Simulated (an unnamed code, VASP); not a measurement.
**CaAl2Si2O8 (glassy CaAl2Si2O8) in two plane-wave programs**

Aim: how closely do two programs agree when they are given the same cell, functional and k mesh? The cell is taken from a series of runs on this material, whose earlier steps may have relaxed, scaled, displaced or heated it; both programs get it as it stands.

Program: the unnamed code. Level of theory: plane waves, with VASP 6.6.1 beside it; PBE. Results are calculated unless marked as measured.

## (1) Starting point

The cell holds 156 atoms: 24 Al, 12 Ca, 96 O and 24 Si. Its edges and angles: a = 12.685 Å, b = 12.738 Å, c = 12.610 Å, α = 90.0°, β = 88.6°, γ = 89.7°. As first built, before any earlier steps moved the atoms or strained the cell (in the runner's words): 156 atoms (24 Al, 12 Ca, 96 O, 24 Si) placed at random at 2.71 g/cm^3, melted at 4500 K for 20 ps at fixed volume with the Morse and Coulomb pair potential with partial charges (Pedone, Malavasi, Menziani, Cormack and Segre, J. Phys. Chem. B 110, 11780 (2006)). Quenched from 4500 K to 300 K at 20 K/ps and fixed volume, held 5 ps. The density is a measured one.

## (2) VASP: single point, PBE

With cell and atoms fixed, the geometry can't cause a difference; cores, projectors, grids and the points listed under the comparison can.

Lines of VASP's logs that name or quote its potential files are left out.

The input, INCAR:

```
SYSTEM = CaAl2Si2O8
PREC = Accurate
ENCUT = 600
EDIFF = 1E-06
NELM = 120
ISMEAR = 0
SIGMA = 0.05
LREAL = Auto
ALGO = Normal
GGA = PE
NBANDS = 541
LORBIT = 11
LWAVE = .FALSE.
LCHARG = .FALSE.
ISIF = 2
LASPH = .TRUE.
GGA_COMPAT = .FALSE.
EFERMI = MIDGAP
```

The input, POSCAR:

```
CaAl2Si2O8
1.0
   12.6845000000      0.0376300000      0.1493600000
    0.0376300000     12.7375000000      0.0037800000
    0.1493600000      0.0037800000     12.6093000000
Al Ca O Si
24 12 96 24
Direct
    0.0551200000      0.8709000000      0.2224500000
    0.0835600000      0.2074100000      0.5781100000
    0.5883100000      0.5260000000      0.6907100000
    0.3516600000      0.7524800000      0.9762700000
    0.1415400000      0.4392000000      0.6121100000
    0.6710500000      0.3088500000      0.0468200000
    0.9456800000      0.6729100000      0.8064700000
    0.8248800000      0.0031700000      0.5726500000
    0.7265200000      0.6083300000      0.8464000000
    0.0081500000      0.1249000000      0.2366500000
    0.1227500000      0.7746700000      0.9868400000
    0.4366400000      0.5264300000      0.8960700000
    0.6309600000      0.5218300000      0.4766900000
    0.4632200000      0.2683900000      0.1756300000
    0.2112400000      0.5756300000      0.9060300000
    0.7304600000      0.3414400000      0.7812900000
    0.7995100000      0.1080400000      0.8443500000
    0.5575000000      0.4919200000      0.1268200000
    0.4835300000      0.3210900000      0.7502600000
    0.3103000000      0.1255900000      0.2845900000
    0.0487400000      0.0359300000      0.7608100000
    0.0392900000      0.5134800000      0.1002900000
    0.5235500000      0.7574100000      0.8145600000
    0.4688000000      0.0078800000      0.2553200000
    0.7992400000      0.5755700000      0.2832300000
    0.3709600000      0.6787300000      0.6529400000
    0.6939200000      0.7453900000      0.6190800000
    0.2711300000      0.3682700000      0.0664100000
    0.9156400000      0.2330600000      0.9979300000
    0.8704800000      0.5282300000      0.6299000000
[... 120 atom lines left out ...]
    0.7874100000      0.5108100000      0.0488400000
    0.1549700000      0.6608100000      0.2716800000
    0.4658100000      0.3585600000      0.5215300000
    0.2293900000      0.9734600000      0.9116800000
    0.5020500000      0.9531700000      0.0108300000
    0.4741800000      0.1941400000      0.9518900000
```

The input, KPOINTS:

```
Automatic mesh
0
Gamma
1 1 1
0 0 0
```

Potentials, in the order of the species: Al, Ca_sv, O and Si (PBE family, release 64).

The run is started by

```bash
$ export OMP_NUM_THREADS=3
$ mpirun -np 1 vasp_gam
```

Numbers of over 12 decimals in the logs are rounded to 6 here.

Log:

```text
[banner, memory and clock lines left out]
running    1 mpi-ranks, on    1 nodes
[...]
Offloading initialized ...    1 GPUs detected
[...]
LDA part: xc-table for (Slater+PW92), standard interpolation
 POSCAR, INCAR and KPOINTS ok, starting setup
[...]
entering main loop
       N       E                     dE             d eps       ncg     rms          rms(c)
DAV:   1     0.989464189801E+04    0.98946E+04   -0.54410E+05  1082   0.179E+03
DAV:   2    -0.297482555020E+03   -0.10192E+05   -0.98214E+04  1335   0.443E+02
DAV:   3    -0.129529151336E+04   -0.99781E+03   -0.99108E+03  1284   0.150E+02
DAV:   4    -0.132972877269E+04   -0.34437E+02   -0.34281E+02  1340   0.272E+01
[...]
DAV:  18    -0.116757861823E+04   -0.37296E-05   -0.14883E-04  1276   0.216E-02    0.160E-02
DAV:  19    -0.116757861831E+04   -0.79897E-07   -0.17263E-05  1284   0.638E-03    0.122E-02
DAV:  20    -0.116757861804E+04    0.26432E-06   -0.24341E-06   860   0.298E-03
   1 F= -.11675786E+04 E0= -.11675786E+04  d E =0.000000E+00
```

From OUTCAR (step 2):

```text
  Total       -0.5483501     -0.7590521     -0.7798071     -0.2783058     -0.0844098     -0.1382384
  in kB       -0.4313049     -0.5970326     -0.6133574     -0.2189015     -0.0663926     -0.1087315
  external PRESSURE =      -0.5472316 kB  Pullay stress =       0.0000000 kB

 POSITION                                       TOTAL-FORCE (eV/Angst)
[...]
3.92067      2.73862      5.01110         0.002610     -0.026702     -0.017432
      4.02096      0.07820     10.28670        -0.001222      0.000698     -0.009994
      9.89313      3.27638      1.62974        -0.028909      0.023114     -0.019813
     10.34312      1.70128      8.13684         0.008531     -0.038866      0.001272
      2.00671     10.07541      3.54503        -0.022900      0.024710     -0.024242
      9.67855      3.41775      6.36000         0.012869      0.001340      0.016652
     12.26691      3.21301      7.03996         0.050444     -0.017430     -0.003470
      5.90120      9.62745      3.81027        -0.004139     -0.008388     -0.020805
      2.68389      8.26748      9.97557         0.017934     -0.019263      0.048345
      2.82215      8.59580      0.05502         0.006238      0.019688      0.002042
      8.83901      6.78629      1.87355        -0.049467     -0.007079     -0.002487
      1.53724     12.65458     11.10874        -0.027892      0.016113     -0.034081
      9.70094      5.20472     12.53779        -0.025354     -0.036125     -0.017538
      1.17429      7.89359      2.17796        -0.027151     -0.036886     -0.028529
[...]
-----------------------------------------------------------------------------------
    total drift:                               -0.020991      0.012587     -0.013103

  FREE ENERGIE OF THE ION-ELECTRON SYSTEM (eV)
  ---------------------------------------------------
  free  energy   TOTEN  =     -1167.5786180450 eV

  energy  without entropy=    -1167.5786180450  energy(sigma->0) =    -1167.57861804

[... 3 further parts left out ...]
[key lines of the parts left out:]
E-fermi :   4.3057
```

The run ends at a pressure of -0.05 GPa, with forces up to 0.074 eV/Å.

## (3) the unnamed code: single point, PBE

The unnamed code runs on its default PAW (the set named soft_2) files.

The same cell, functional, mesh and smearing now go to the unnamed code, which takes its cutoff from its data sets.

The input, input.yaml:

```yaml
crystal:
  lattice:
    - [12.6845, 0.03763, 0.14936]
    - [0.03763, 12.7375, 0.00378]
    - [0.14936, 0.00378, 12.6093]
  atoms:
    - { symbol: Al, position: [0.05512, 0.8709, 0.22245] }
    - { symbol: Al, position: [0.08356, 0.20741, 0.57811] }
    - { symbol: Al, position: [0.58831, 0.526, 0.69071] }
    - { symbol: Al, position: [0.35166, 0.75248, 0.97627] }
    - { symbol: Al, position: [0.14154, 0.4392, 0.61211] }
    - { symbol: Al, position: [0.67105, 0.30885, 0.04682] }
    - { symbol: Al, position: [0.94568, 0.67291, 0.80647] }
    - { symbol: Al, position: [0.82488, 0.00317, 0.57265] }
    - { symbol: Al, position: [0.72652, 0.60833, 0.8464] }
    - { symbol: Al, position: [0.00815, 0.1249, 0.23665] }
    - { symbol: Al, position: [0.12275, 0.77467, 0.98684] }
    - { symbol: Al, position: [0.43664, 0.52643, 0.89607] }
    - { symbol: Al, position: [0.63096, 0.52183, 0.47669] }
    - { symbol: Al, position: [0.46322, 0.26839, 0.17563] }
    - { symbol: Al, position: [0.21124, 0.57563, 0.90603] }
    - { symbol: Al, position: [0.73046, 0.34144, 0.78129] }
    - { symbol: Al, position: [0.79951, 0.10804, 0.84435] }
    - { symbol: Al, position: [0.5575, 0.49192, 0.12682] }
    - { symbol: Al, position: [0.48353, 0.32109, 0.75026] }
    - { symbol: Al, position: [0.3103, 0.12559, 0.28459] }
    - { symbol: Al, position: [0.04874, 0.03593, 0.76081] }
    - { symbol: Al, position: [0.03929, 0.51348, 0.10029] }
    - { symbol: Al, position: [0.52355, 0.75741, 0.81456] }
    - { symbol: Al, position: [0.4688, 0.00788, 0.25532] }
    - { symbol: Ca, position: [0.79924, 0.57557, 0.28323] }
    - { symbol: Ca, position: [0.37096, 0.67873, 0.65294] }
    - { symbol: Ca, position: [0.69392, 0.74539, 0.61908] }
    - { symbol: Ca, position: [0.27113, 0.36827, 0.06641] }
    - { symbol: Ca, position: [0.91564, 0.23306, 0.99793] }
    - { symbol: Ca, position: [0.87048, 0.52823, 0.6299] }
[... 120 atom lines left out ...]
    - { symbol: Si, position: [0.78741, 0.51081, 0.04884] }
    - { symbol: Si, position: [0.15497, 0.66081, 0.27168] }
    - { symbol: Si, position: [0.46581, 0.35856, 0.52153] }
    - { symbol: Si, position: [0.22939, 0.97346, 0.91168] }
    - { symbol: Si, position: [0.50205, 0.95317, 0.01083] }
    - { symbol: Si, position: [0.47418, 0.19414, 0.95189] }
kpoints:
  mp_grid: { grid: [1, 1, 1] }
hamiltonian:
  xc: pbe
scf:
  occupations: { method: gaussian, width: 0.05 }
output:
  forces: true
  stress: true
  populations: true
  dos:
    method: { smearing: { sigma: 0.15 } }
    de: 0.1
    projected: { site_lists: { Al: [Al], Ca: [Ca], O: [O], Si: [Si] } }
  eigenvalues: true
  write_density: true
  write_potential: true
  volumetric_format: npy
```

The run is started by

```bash
$ dft run input.yaml --threads 4 --pin off --max-ram 8192MiB --backend cpu --events-out ev --progress --plain --runs-dir out
```

Log:

```text
Engine: dft, aarch64-unknown-linux-gnu
Pseudopotentials: kind: paw
Pseudopotential: Al, paw, valence charge 3, recommended cutoff 420 eV (normal), Al.paw
Pseudopotential: Ca, paw, valence charge 10, recommended cutoff 420 eV (normal), Ca.paw
Pseudopotential: O, paw, valence charge 6, recommended cutoff 420 eV (normal), O.paw
Pseudopotential: Si, paw, valence charge 4, recommended cutoff 420 eV (normal), Si.paw
Functional definition: PBE
  parameter kappa = 0.804
  parameter beta = 0.066725
  exchange = pbe_x(kappa = kappa, mu = beta*pi^2/3)
  correlation = pbe_c(beta = beta)
Crystal: 156 atoms, lattice volume = 2036.968 Å³
Basis set: ecut = 420 eV, 39813 PW (Γ), exchange–correlation on 180×180×180 points (8 copies of the dense FFT grid, shifted against one another)
Bands: 588, of which v1, the nominal top of the filled ones, is band 432 counted from 1 (431 counted from 0)
Symmetry: 1 space group operations
Space group: P1 (ITA 1), of the structure as read, at distance tolerance 1.3e-4 Å
k-points: 1
Non-local potential: Al, projectors of the file, l = 0: 2, l = 1: 2, l = 2: 1
Non-local potential: Ca, projectors of the file, l = 0: 3, l = 1: 2, l = 2: 2
Non-local potential: O, projectors of the file, l = 0: 2, l = 1: 2, l = 2: 1
Non-local potential: Si, projectors of the file, l = 0: 2, l = 1: 2, l = 2: 2
PAW form: soft (Blöchl's): semilocal exchange-correlation on the pseudo side does not see the compensation charge
PAW one-centre angular grid: Al, 110 points (default); XC on 64 Gauss nodes
PAW one-centre angular grid: Ca, 110 points (default); XC on 64 Gauss nodes
PAW one-centre angular grid: O, 110 points (default); XC on 64 Gauss nodes
PAW one-centre angular grid: Si, 110 points (default); XC on 64 Gauss nodes
Initial density: superposition of atomic densities (neutral atoms: chi_scale 0, normalization atom), corrected by the library's trained network
Initial wavefunctions: pseudopotential atomic-orbital guess
Functional: x = pbe(κ = 0.804, μ = 0.219515), c = pbe(β = 0.066725)
SCF iter   1: F=—  HF=-104643.844587 eV  |F-HF|=—  |Δ(HF+E_count)|=         —  Δρ=1.88e-3  dr2=1.04e-1  ethr=1.77e-3  ⟨swp⟩=6.0  Hψ=2614  notcnv=0  defer=143
preconditioner: auto → Resta (q_TF=auto, 2.365 Å⁻¹)  ε∞=3.3  [insulator: Δε(μ)=3.846 eV  Ē_g=15.647 eV  σ=0.050 eV  W_gap=1.00  n_scr=460 (ndim 8)  ℏωp=23.8 eV  f_vac=0.099  D(μ)=0.00/eV (n_scr^D=0)  ε∞_Penn≈3.3]
SCF iter   2: F=—  HF=-104643.845782 eV  |F-HF|=—  |Δ(HF+E_count)|=   1.20e-3  Δρ=1.08e-3  dr2=2.87e-2  ethr=1.21e-5  ⟨swp⟩=2.0  Hψ=1096  notcnv=0  defer=143
SCF iter   3: F=—  HF=-104643.848648 eV  |F-HF|=—  |Δ(HF+E_count)|=   2.87e-3  Δρ=4.94e-4  dr2=8.17e-3  ethr=3.33e-6  ⟨swp⟩=2.0  Hψ=747  notcnv=0  defer=143
SCF iter   4: F=—  HF=-104643.849016 eV  |F-HF|=—  |Δ(HF+E_count)|=   3.68e-4  Δρ=1.51e-4  dr2=7.02e-4  ethr=9.45e-7  ⟨swp⟩=2.0  Hψ=739  notcnv=0  defer=143
SCF iter   5: F=—  HF=-104643.849022 eV  |F-HF|=—  |Δ(HF+E_count)|=   6.17e-6  Δρ=8.72e-5  dr2=1.57e-4  ethr=8.12e-8  ⟨swp⟩=2.0  Hψ=741  notcnv=0  defer=143
SCF iter   6: F=—  HF=-104643.849064 eV  |F-HF|=—  |Δ(HF+E_count)|=   4.20e-5  Δρ=4.92e-5  dr2=4.26e-5  ethr=1.82e-8  ⟨swp⟩=2.0  Hψ=779  notcnv=0  defer=143
SCF iter   7: F=—  HF=-104643.849555 eV  |F-HF|=—  |Δ(HF+E_count)|=   4.91e-4  Δρ=1.19e-5  dr2=2.97e-6  ethr=4.93e-9  ⟨swp⟩=2.0  Hψ=999  notcnv=0  defer=147
SCF iter   8: F=—  HF=-104643.849557 eV  |F-HF|=—  |Δ(HF+E_count)|=   2.33e-6  Δρ=8.35e-6  dr2=1.16e-6  ethr=3.43e-10  ⟨swp⟩=2.0  Hψ=856  notcnv=0  defer=147
SCF iter   9: F=-104643.849557 eV  HF=-104643.849557 eV  |F-HF|=2.69e-8  |Δ(HF+E_count)|=   4.57e-8  Δρ=1.88e-6  dr2=6.72e-8  ethr=1.16e-11  ⟨swp⟩=21.0  Hψ=5822  notcnv=0
SCF 1 converged in 9 iterations: F = -104643.849557 eV  dr2 = 6.72e-8
  greatest PAW one-centre occupation: 0.995 electrons in one spin orbital (limit 2), on the Ca atom at site 27 (counted from 0), in its partial waves of l = 0
SCF converged after 9 iterations
Free energy (F): -104643.849557 eV
Harris-Foulkes:  -104643.849557 eV  (|F-HF|=2.69e-8)
Internal energy: -104643.849557 eV  (E = F + TS)
E sigma→0 (E₀):  -104643.849557 eV
Fermi energy:    6.225661 eV
--- Per-component energies (eV) ---
  E_band       = -3969.479534
  E_kinetic    = 22095.031982
  E_local      = -54968.098946  (includes V_loc(G=0)·N_el)
  E_nonlocal   = 6173.087097
  E_hartree    = 20096.076737
  E_xc         = -11103.917663
  E_vxc        = -13035.375503  (∫ρ·V_xc dr)
  E_paw        = -49065.617140  (= ΣΔE_a)
  E_vpaw       = -4426.515826  (= ΣTr[D̂ρ^β])
  E_aug_tail   = 0.242438  (compensation charges beyond the density's cutoff)
  E_ewald      = -37870.654062
  E_smearing   = -0.000000  (= −TS)
  E_closure    = 0.000000  (closes the sum)
  Σ components = -104643.849557   (vs F -104643.849557, Δ=0.00e0)
--- Forces (eV/Å), atoms counted from 1 ---
[...]
--- Löwdin populations: 156 sites ---
  site symbol       q [e]
     0     Al      1.6460
     1     Al      1.7278
     2     Al      1.7566
     3     Al      1.6601
     4     Al      1.6779
     5     Al      1.6724
     6     Al      1.7006
     7     Al      1.6651
     8     Al      1.7540
     9     Al      1.6650
    10     Al      1.6889
    11     Al      1.6902
    12     Al      1.7057
    13     Al      1.6550
    14     Al      1.7166
    15     Al      1.6829
    16     Al      1.7561
    17     Al      1.6721
    18     Al      1.7100
    19     Al      1.6628
    20     Al      1.7157
    21     Al      1.6648
    22     Al      1.8087
    23     Al      1.6524
[...]
148     Si      2.3760
   149     Si      2.2476
   150     Si      2.3377
   151     Si      2.2860
   152     Si      2.2875
   153     Si      2.2697
   154     Si      2.2772
   155     Si      2.2784
  spilling = 0.012043 (of n_electrons = 864.000000)
```

It took 52 s on 4 threads of Arm Neoverse V2, shared host; peak memory 3.2 GiB.

## (4) Differences

Known differences besides the potentials themselves: the cutoff is 420 eV in the unnamed code and 600 eV in VASP (PREC = Accurate, projectors in real space). Total energies have different zeros and are not compared.

Compared:

| quantity | unnamed code | VASP | difference |
| --- | --- | --- | --- |
| pressure (GPa) | 0.01 | -0.05 | +0.06 |
| gap on the k mesh (eV) | 3.759 | 3.751 | +0.008 |

Forces on 7 of the 156 atoms, those with the largest forces and the largest differences (eV/Å; atoms numbered as in POSCAR):

| atom | unnamed code x, y, z | VASP x, y, z |
| --- | --- | --- |
| O49 | 0.008, 0.002, 0.004 | -0.048, 0.042, 0.028 |
| O91 | -0.004, -0.002, 0.001 | -0.059, -0.016, 0.030 |
| O99 | -0.001, 0.002, 0.004 | -0.034, 0.057, -0.002 |
| O107 | 0.000, 0.002, 0.002 | -0.042, 0.040, 0.045 |
| O108 | 0.000, -0.002, -0.001 | -0.018, 0.020, -0.065 |
| Si141 | 0.000, 0.009, 0.000 | -0.043, 0.013, 0.050 |
| Si147 | -0.010, -0.005, -0.012 | 0.023, 0.034, -0.052 |

The forces differ by 21 meV/Å r.m.s., where the r.m.s. force is 0.005 eV/Å in the unnamed code and 0.022 eV/Å in VASP: the atoms lie near their places of rest in the unnamed code, so a percentage would say little (all taken over all components). A gap on the mesh is an upper bound, since the band edges may lie between its points.

## (5) Summary of results

| Property | Result |
| --- | --- |
| r.m.s. force difference (single point, PBE) | 21 meV/Å |

In words: The r.m.s. force difference is 21 meV/Å (single point, PBE), beyond the 12 meV/Å picked in this series as the mark of a large difference. What causes the difference of the single point, PBE pair stays open here. How closely two codes agree says nothing of how well the functional describes the real material.

[Lines on the potential files, build, host, timing and source positions are cut from VASP's logs without a mark.]

[Logs are printed without paths, hosts, clocks, repeated set-up lines and the standing remarks that a program may print on its own settings, such as how far it seeks lower states.]

[Hosts, paths, dates, database ids (printed as entryN), source tags and the programs' standing remarks are cut or masked in the printed files.]

[VASP runs that did not converge can be left out without a line of their own.]
